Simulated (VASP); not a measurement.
# CsLi15O8 (a cell with a defect) in VASP: a series of runs, part 3 of 3

VASP 6.6.1. Earlier steps stand in the parts before.

## (5) Electric field gradients, PBE

File INCAR:

```
SYSTEM = RbLi15O8
  ALGO = Normal
  EDIFF = 1E-8
  ENCUT = 520
  GGA = PE
  ISIF = 2
  ISMEAR = -1
  LASPH = .TRUE.
  LCHARG = .FALSE.
  LEFG = .TRUE.
  LREAL = Auto
  LWAVE = .FALSE.
  NBANDS = 69
  NELM = 100
  PREC = Accurate
  SIGMA = 0.01
```

File KPOINTS:

```
k-points
0
G
  4 4 4
  0 0 0
```

File POSCAR:

```
RbLi15O8
1.0
    0.0000000000      4.6537087638      4.6537087638
    4.6537087638      0.0000000000      4.6537087638
    4.6537087638      4.6537087638      0.0000000000
Rb Li O
1 15 8
Direct
    0.3750000000      0.3750000000      0.3750000000
    0.3750000000      0.3750000000      0.8750000000
    0.3750000000      0.8750000000      0.3750000000
    0.3750000000      0.8750000000      0.8750000000
    0.8750000000      0.3750000000      0.3750000000
    0.8750000000      0.3750000000      0.8750000000
    0.8750000000      0.8750000000      0.3750000000
    0.8750000000      0.8750000000      0.8750000000
    0.1250000000      0.1250000000      0.1250000000
    0.1250000000      0.1250000000      0.6250000000
    0.1250000000      0.6250000000      0.1250000000
    0.1250000000      0.6250000000      0.6250000000
    0.6250000000      0.1250000000      0.1250000000
    0.6250000000      0.1250000000      0.6250000000
    0.6250000000      0.6250000000      0.1250000000
    0.6250000000      0.6250000000      0.6250000000
    0.0000000000      0.0000000000      0.0000000000
    0.0000000000      0.0000000000      0.5000000000
    0.0000000000      0.5000000000      0.0000000000
    0.0000000000      0.5000000000      0.5000000000
    0.5000000000      0.0000000000      0.0000000000
    0.5000000000      0.0000000000      0.5000000000
    0.5000000000      0.5000000000      0.0000000000
    0.5000000000      0.5000000000      0.5000000000
```

Potentials or basis: VASP PAW PBE potentials, release 64 (Rb_sv, Li_sv, O).

Started as:

```console
$ cat potpaw_PBE.64/Rb_sv/POTCAR potpaw_PBE.64/Li_sv/POTCAR potpaw_PBE.64/O/POTCAR > POTCAR
$ mpirun -np 1 vasp_std > vasp.out
```

OUTCAR:

```text
SYSTEM = RbLi15O8
   EDIFF = 1E-8
   ENCUT = 520
   GGA = PE
   ISIF = 2
   ISMEAR = -1
   LASPH = .TRUE.
   LREAL = Auto
   NELM = 100
   PREC = Accurate

 ion  position               nearest neighbor table
   1  0.375  0.375  0.375-  20 2.02  22 2.02  23 2.02  24 2.02  14 2.33  15 2.33  10 2.33  11 2.33
                            12 2.33  13 2.33   3 3.29   5 3.29   2 3.29   2 3.29   4 3.29   6 3.29
   2  0.375  0.375  0.875-  19 2.02  21 2.02  23 2.02  24 2.02  14 2.33  16 2.33   9 2.33  11 2.33
                            12 2.33  13 2.33   1 3.29   1 3.29
   3  0.375  0.875  0.375-  18 2.02  21 2.02  22 2.02  24 2.02  15 2.33  16 2.33   9 2.33  10 2.33
                            12 2.33  13 2.33   1 3.29   1 3.29
   4  0.375  0.875  0.875-  17 2.02  21 2.02  22 2.02  23 2.02  15 2.33  16 2.33   9 2.33  10 2.33
                            11 2.33  14 2.33   1 3.29   1 3.29
   5  0.875  0.375  0.375-  18 2.02  19 2.02  20 2.02  24 2.02  15 2.33  16 2.33   9 2.33  10 2.33
                            11 2.33  14 2.33   1 3.29   1 3.29
   6  0.875  0.375  0.875-  17 2.02  19 2.02  20 2.02  23 2.02  15 2.33  16 2.33   9 2.33  10 2.33
                            12 2.33  13 2.33   1 3.29   1 3.29
   7  0.875  0.875  0.375-  17 2.02  18 2.02  20 2.02  22 2.02  14 2.33  16 2.33   9 2.33  11 2.33
                            12 2.33  13 2.33   1 3.29   1 3.29
   8  0.875  0.875  0.875-  17 2.02  18 2.02  19 2.02  21 2.02  14 2.33  15 2.33  10 2.33  11 2.33
                            12 2.33  13 2.33
   9  0.125  0.125  0.125-  17 2.02  18 2.02  19 2.02  21 2.02   6 2.33   7 2.33   2 2.33   3 2.33
                             4 2.33   5 2.33   1 4.03   1 4.03   1 4.03   1 4.03
  10  0.125  0.125  0.625-  17 2.02  18 2.02  20 2.02  22 2.02   6 2.33   8 2.33   1 2.33   3 2.33
                             4 2.33   5 2.33
  11  0.125  0.625  0.125-  17 2.02  19 2.02  20 2.02  23 2.02   7 2.33   8 2.33   1 2.33   2 2.33
                             4 2.33   5 2.33
  12  0.125  0.625  0.625-  18 2.02  19 2.02  20 2.02  24 2.02   7 2.33   8 2.33   1 2.33   2 2.33
                             3 2.33   6 2.33
  13  0.625  0.125  0.125-  17 2.02  21 2.02  22 2.02  23 2.02   7 2.33   8 2.33   1 2.33   2 2.33
                             3 2.33   6 2.33
  14  0.625  0.125  0.625-  18 2.02  21 2.02  22 2.02  24 2.02   7 2.33   8 2.33   1 2.33   2 2.33
[... 791 lines left out ...]
      3.49028      3.49028      3.49028        -0.000000     -0.000000     -0.000000
      5.81714      5.81714      3.49028        -0.000000      0.000000      0.223638
      5.81714      3.49028      5.81714        -0.000000      0.223638     -0.000000
      8.14399      5.81714      5.81714        -0.223638      0.000000     -0.000000
      3.49028      5.81714      5.81714         0.223638      0.000000     -0.000000
      5.81714      8.14399      5.81714        -0.000000     -0.223638     -0.000000
[... 16 lines left out ...]
      2.32685      2.32685      4.65371        -4.524774     -4.524774      4.524774
      4.65371      4.65371      4.65371         4.524774      4.524774      4.524774
 -----------------------------------------------------------------------------------
    total drift:                               -0.000000     -0.000000     -0.000001

  FREE ENERGIE OF THE ION-ELECTRON SYSTEM (eV)
  ---------------------------------------------------
  free  energy   TOTEN  =      -102.9149342125 eV

  energy  without entropy=     -102.9149342125  energy(sigma->0) =     -102.91493421

 Electric field gradients (V/A^2)
---------------------------------------------------------------------
 ion       V_xx      V_yy      V_zz      V_xy      V_xz      V_yz
---------------------------------------------------------------------
   1      -0.000     0.000    -0.000     0.001     0.001     0.001
   2       0.217     0.217    -0.434     0.102     0.003     0.003
   3       0.217    -0.434     0.217     0.003     0.102     0.003
   4      -0.435     0.217     0.217     0.003     0.003    -0.096
   5      -0.434     0.217     0.217     0.003     0.003     0.102
   6       0.217    -0.435     0.217     0.003    -0.096     0.003
[... 16 lines left out ...]
  23       0.000     0.000    -0.000   -22.224    22.225    22.225
  24      -0.000     0.000    -0.000   -22.224   -22.224   -22.224
---------------------------------------------------------------------

 Electric field gradients after diagonalization (V/A^2)
 (convention: |V_zz| > |V_xx| > |V_yy|)
----------------------------------------------------------------------
 ion       V_xx      V_yy      V_zz     asymmetry (V_yy - V_xx)/ V_zz
----------------------------------------------------------------------
   1      -0.001    -0.001     0.003       0.000
   2       0.319     0.114    -0.434       0.472
   3       0.319     0.114    -0.434       0.472
   4       0.313     0.122    -0.435       0.440
   5       0.319     0.114    -0.434       0.472
   6       0.313     0.122    -0.435       0.440
[... 16 lines left out ...]
  23      22.226    22.224   -44.450       0.000
  24      22.224    22.224   -44.449       0.000
----------------------------------------------------------------------

           NMR quadrupolar parameters

 Cq : quadrupolar parameter    Cq=e*Q*V_zz/h
 eta: asymmetry parameters     (V_yy - V_xx)/ V_zz
 Q  : nuclear electric quadrupole moment in mb (millibarn)
----------------------------------------------------------------------
 ion       Cq(MHz)       eta       Q (mb)
----------------------------------------------------------------------
   1       0.000       0.000       1.000
   2      -0.001       0.472       1.000
   3      -0.001       0.472       1.000
   4      -0.001       0.440       1.000
   5      -0.001       0.472       1.000
   6      -0.001       0.440       1.000
[... 16 lines left out ...]
  23      -0.107       0.000       1.000
  24      -0.107       0.000       1.000
----------------------------------------------------------------------
```

OSZICAR:

```text
N       E                     dE             d eps       ncg     rms          rms(c)
DAV:   1     0.977960951857E+03    0.97796E+03   -0.46952E+04  1104   0.167E+03
DAV:   2     0.108071284750E+02   -0.96715E+03   -0.89746E+03  1232   0.460E+02
DAV:   3    -0.103285633518E+03   -0.11409E+03   -0.11328E+03  1535   0.135E+02
[... 13 lines left out ...]
DAV:  17    -0.102914934402E+03   -0.61053E-07   -0.84276E-08  1512   0.116E-03    0.591E-04
DAV:  18    -0.102914934274E+03    0.12791E-06   -0.94082E-09   872   0.443E-04    0.215E-04
DAV:  19    -0.102914934233E+03    0.41007E-07   -0.27814E-09   800   0.220E-04    0.117E-04
DAV:  20    -0.102914934221E+03    0.12029E-07   -0.11325E-09   784   0.143E-04    0.508E-05
DAV:  21    -0.102914934213E+03    0.83392E-08   -0.59928E-10   768   0.104E-04
   1 F= -.10291493E+03 E0= -.10291493E+03  d E =-.631490E-11
```

stdout:

```text
POSCAR found type information on POSCAR RbLiO
 POSCAR found :  3 types and      24 ions
 scaLAPACK will be used
 LDA part: xc-table for (Slater+PW92), standard interpolation
 POSCAR, INCAR and KPOINTS ok, starting setup
 FFT: planning ... GRIDC
 FFT: planning ... GRID_SOFT
 FFT: planning ... GRID
 WAVECAR not read
 entering main loop
ion   1

ion   2

ion   3

ion   4

ion   5

ion   6

ion   7

ion   8

ion   9

ion  10

ion  11

ion  12

ion  13

ion  14

ion  15

ion  16

ion  17

ion  18

ion  19

ion  20

ion  21

ion  22

ion  23

ion  24
```

Wall time 2.1 min (1 thread of Intel Xeon 6975P-C (Granite Rapids), shared host); peak memory 0.38 GiB.

Results:

* Free energy: -102.9149 eV
* Largest force: 7.837 eV/Å
* Band gap on the k mesh: 3.69 eV, indirect (least direct gap 4.30 eV)

Forces on the atoms (eV/Å):
```
Rb   0.000  0.000  0.000
Li   0.000  0.000  0.224
Li   0.000  0.224  0.000
Li  -0.224  0.000  0.000
Li   0.224  0.000  0.000
Li   0.000 -0.224  0.000
Li   0.000  0.000 -0.224
Li   0.000  0.000  0.000
Li   0.000  0.000  0.000
Li   0.000  0.000 -0.624
Li   0.000 -0.624  0.000
Li   0.624  0.000  0.000
Li  -0.624  0.000  0.000
Li   0.000  0.624  0.000
Li   0.000  0.000  0.624
Li   0.000  0.000  0.000
O    0.046  0.046  0.046
O   -0.046 -0.046  0.046
O   -0.046  0.046 -0.046
O    4.525 -4.525 -4.525
O    0.046 -0.046 -0.046
O   -4.525  4.525 -4.525
O   -4.525 -4.525  4.525
O    4.525  4.525  4.525
```

Electric field gradients, principal values (V/Å²):
```tsv
atom	Vxx	Vyy	Vzz
1 Rb	-0.001	-0.001	0.003
2 Li	0.114	0.319	-0.434
3 Li	0.114	0.319	-0.434
4 Li	0.122	0.313	-0.435
5 Li	0.114	0.319	-0.434
6 Li	0.122	0.313	-0.435
7 Li	0.122	0.313	-0.435
8 Li	-0.003	-0.003	0.007
9 Li	-0.003	-0.003	0.007
10 Li	-0.368	-0.717	1.085
11 Li	-0.368	-0.717	1.085
12 Li	-0.375	-0.710	1.085
13 Li	-0.368	-0.717	1.085
14 Li	-0.375	-0.710	1.085
15 Li	-0.375	-0.710	1.085
16 Li	-0.003	-0.003	0.007
17 O	-0.056	-0.056	0.113
18 O	-0.055	-0.056	0.111
19 O	-0.055	-0.056	0.111
20 O	22.224	22.226	-44.450
21 O	-0.055	-0.056	0.111
22 O	22.224	22.226	-44.450
23 O	22.224	22.226	-44.450
24 O	22.224	22.224	-44.449
```

 A hybrid or GW would open this gap; PBE tends to underestimate it.

## (6) Electric field gradients, PBE

File INCAR:

```
SYSTEM = Li16PO7
  ALGO = Normal
  EDIFF = 1E-8
  ENCUT = 520
  GGA = PE
  ISIF = 2
  ISMEAR = -1
  LASPH = .True.
  LCHARG = .False.
  LEFG = .True.
  LREAL = Auto
  LWAVE = .False.
  NBANDS = 66
  NELECT = 96.0
  NELM = 100
  PREC = Accurate
  SIGMA = 0.01
```

File KPOINTS:

```
k-points
0
Gamma
  4 4 4
  0 0 0
```

Changes to POSCAR since step 5:

```diff
@@ -1,2 +1,2 @@
-RbLi15O8
+Li16PO7
 1.0
@@ -5,4 +5,4 @@
     4.6537087638      4.6537087638      0.0000000000
-Rb Li O
-1 15 8
+Li P O
+16 1 7
 Direct
```

Potentials or basis: VASP PAW PBE potentials, release 64 (Li_sv, P, O).

Started as:

```console
$ cat potpaw_PBE.64/Li_sv/POTCAR potpaw_PBE.64/P/POTCAR potpaw_PBE.64/O/POTCAR > POTCAR
$ mpirun -np 1 vasp_std > vasp.out
```

OUTCAR:

```text
SYSTEM = Li16PO7
   EDIFF = 1E-8
   ENCUT = 520
   GGA = PE
   ISIF = 2
   ISMEAR = -1
   LASPH = .True.
   LREAL = Auto
   NELECT = 96.0
   NELM = 100
   PREC = Accurate

 ion  position               nearest neighbor table
   1  0.375  0.375  0.375-  20 2.02  22 2.02  23 2.02  24 2.02  14 2.33  15 2.33  10 2.33  11 2.33
                            12 2.33  13 2.33
   2  0.375  0.375  0.875-  19 2.02  21 2.02  23 2.02  24 2.02  14 2.33  16 2.33   9 2.33  11 2.33
                            12 2.33  13 2.33
   3  0.375  0.875  0.375-  18 2.02  21 2.02  22 2.02  24 2.02  15 2.33  16 2.33   9 2.33  10 2.33
                            12 2.33  13 2.33
   4  0.375  0.875  0.875-  17 2.02  21 2.02  22 2.02  23 2.02  15 2.33  16 2.33   9 2.33  10 2.33
                            11 2.33  14 2.33
   5  0.875  0.375  0.375-  18 2.02  19 2.02  20 2.02  24 2.02  15 2.33  16 2.33   9 2.33  10 2.33
                            11 2.33  14 2.33
   6  0.875  0.375  0.875-  17 2.02  19 2.02  20 2.02  23 2.02  15 2.33  16 2.33   9 2.33  10 2.33
[... 847 lines left out ...]
 ion       V_xx      V_yy      V_zz     asymmetry (V_yy - V_xx)/ V_zz
----------------------------------------------------------------------
   1      -0.138    -0.138     0.277       0.000
   2      -0.138    -0.129     0.268       0.033
   3      -0.138    -0.129     0.268       0.033
   4      -0.415    -0.406     0.821       0.011
   5      -0.138    -0.129     0.268       0.033
   6      -0.415    -0.406     0.821       0.011
[... 16 lines left out ...]
  23       7.939     6.231   -14.170       0.121
  24      -0.001    -0.001     0.001       0.000
----------------------------------------------------------------------

           NMR quadrupolar parameters

 Cq : quadrupolar parameter    Cq=e*Q*V_zz/h
 eta: asymmetry parameters     (V_yy - V_xx)/ V_zz
 Q  : nuclear electric quadrupole moment in mb (millibarn)
----------------------------------------------------------------------
 ion       Cq(MHz)       eta       Q (mb)
----------------------------------------------------------------------
   1       0.001       0.000       1.000
   2       0.001       0.033       1.000
   3       0.001       0.033       1.000
   4       0.002       0.011       1.000
   5       0.001       0.033       1.000
   6       0.002       0.011       1.000
[... 16 lines left out ...]
  23      -0.034       0.121       1.000
  24       0.000       0.000       1.000
----------------------------------------------------------------------
```

OSZICAR:

```text
N       E                     dE             d eps       ncg     rms          rms(c)
DAV:   1     0.913519907275E+03    0.91352E+03   -0.42980E+04  1056   0.166E+03
DAV:   2     0.115662825071E+02   -0.90195E+03   -0.82922E+03  1176   0.456E+02
DAV:   3    -0.984986131382E+02   -0.11006E+03   -0.10921E+03  1546   0.132E+02
DAV:   4    -0.114949840121E+03   -0.16451E+02   -0.16312E+02  1752   0.472E+01
[... 12 lines left out ...]
DAV:  17    -0.102522222288E+03    0.67582E-06   -0.26905E-07  1656   0.173E-03    0.872E-04
DAV:  18    -0.102522222150E+03    0.13838E-06   -0.79087E-08  1368   0.950E-04    0.239E-04
DAV:  19    -0.102522222241E+03   -0.91108E-07   -0.68054E-09   720   0.399E-04    0.871E-05
DAV:  20    -0.102522222230E+03    0.10928E-07   -0.17838E-09   720   0.204E-04    0.331E-05
DAV:  21    -0.102522222221E+03    0.86857E-08   -0.72508E-10   720   0.115E-04
   1 F= -.10252222E+03 E0= -.10252222E+03  d E =-.815659E-12
```

stdout:

```text
POSCAR found type information on POSCAR LiP O
 POSCAR found :  3 types and      24 ions
 scaLAPACK will be used
 LDA part: xc-table for (Slater+PW92), standard interpolation
 POSCAR, INCAR and KPOINTS ok, starting setup
 FFT: planning ... GRIDC
 FFT: planning ... GRID_SOFT
 FFT: planning ... GRID
 WAVECAR not read
 entering main loop
 the old and the new charge density differ
 old charge density:    95.00000 new   95.99999
    0.204E+01
ion   1

ion   2

ion   3

ion   4

ion   5

ion   6

ion   7

ion   8

ion   9

ion  10

ion  11

ion  12

ion  13

ion  14

ion  15

ion  16

ion  17

ion  18

ion  19

ion  20

ion  21

ion  22

ion  23

ion  24
```

It took 3 min on 1 thread of Intel Xeon 6975P-C (Granite Rapids), shared host; peak memory 0.39 GiB.

Results:

```yaml
Free_energy: -102.5222 eV
Largest_force: 2.337 eV/Å
Band_gap_on_the_k_mesh: 2.57 eV, direct
```

Forces in eV/Å, atoms in the order of the input:
```
Li  -0.058 -0.058 -0.058
Li   0.058  0.058 -0.058
Li   0.058 -0.058  0.058
Li  -1.350  1.350  1.350
Li  -0.058  0.058  0.058
Li   1.350 -1.350  1.350
Li   1.350  1.350 -1.350
Li  -1.350 -1.350 -1.350
Li   1.350  1.350  1.350
Li  -1.350 -1.350  1.350
Li  -1.350  1.350 -1.350
Li   0.058 -0.058 -0.058
Li   1.350 -1.350 -1.350
Li  -0.058  0.058 -0.058
Li  -0.058 -0.058  0.058
Li   0.058  0.058  0.058
P    0.000  0.000  0.000
O    0.000  0.000  0.000
O    0.000  0.000  0.000
O    0.000  0.000  0.000
O    0.000  0.000  0.000
O    0.000  0.000  0.000
O    0.000  0.000  0.000
O    0.000  0.000  0.000
```

Electric field gradients, principal values (V/Å²):
| atom | Vxx | Vyy | Vzz |
| --- | --- | --- | --- |
| 1 Li | -0.138 | -0.138 | 0.277 |
| 2 Li | -0.129 | -0.138 | 0.268 |
| 3 Li | -0.129 | -0.138 | 0.268 |
| 4 Li | -0.406 | -0.415 | 0.821 |
| 5 Li | -0.129 | -0.138 | 0.268 |
| 6 Li | -0.406 | -0.415 | 0.821 |
| 7 Li | -0.406 | -0.415 | 0.821 |
| 8 Li | -0.415 | -0.415 | 0.830 |
| 9 Li | -0.415 | -0.415 | 0.830 |
| 10 Li | -0.406 | -0.415 | 0.821 |
| 11 Li | -0.406 | -0.415 | 0.821 |
| 12 Li | -0.129 | -0.138 | 0.268 |
| 13 Li | -0.406 | -0.415 | 0.821 |
| 14 Li | -0.129 | -0.138 | 0.268 |
| 15 Li | -0.129 | -0.138 | 0.268 |
| 16 Li | -0.138 | -0.138 | 0.277 |
| 17 P | 0.001 | 0.001 | -0.002 |
| 18 O | 6.231 | 7.939 | -14.170 |
| 19 O | 6.231 | 7.939 | -14.170 |
| 20 O | 6.231 | 7.939 | -14.170 |
| 21 O | 6.231 | 7.939 | -14.170 |
| 22 O | 6.231 | 7.939 | -14.170 |
| 23 O | 6.231 | 7.939 | -14.170 |
| 24 O | -0.001 | -0.001 | 0.001 |

Caveat: the cell carries a net charge on a neutralising background, which shifts energy and pressure; the cell is charged against a uniform background, so pressure and absolute levels hang on convention.
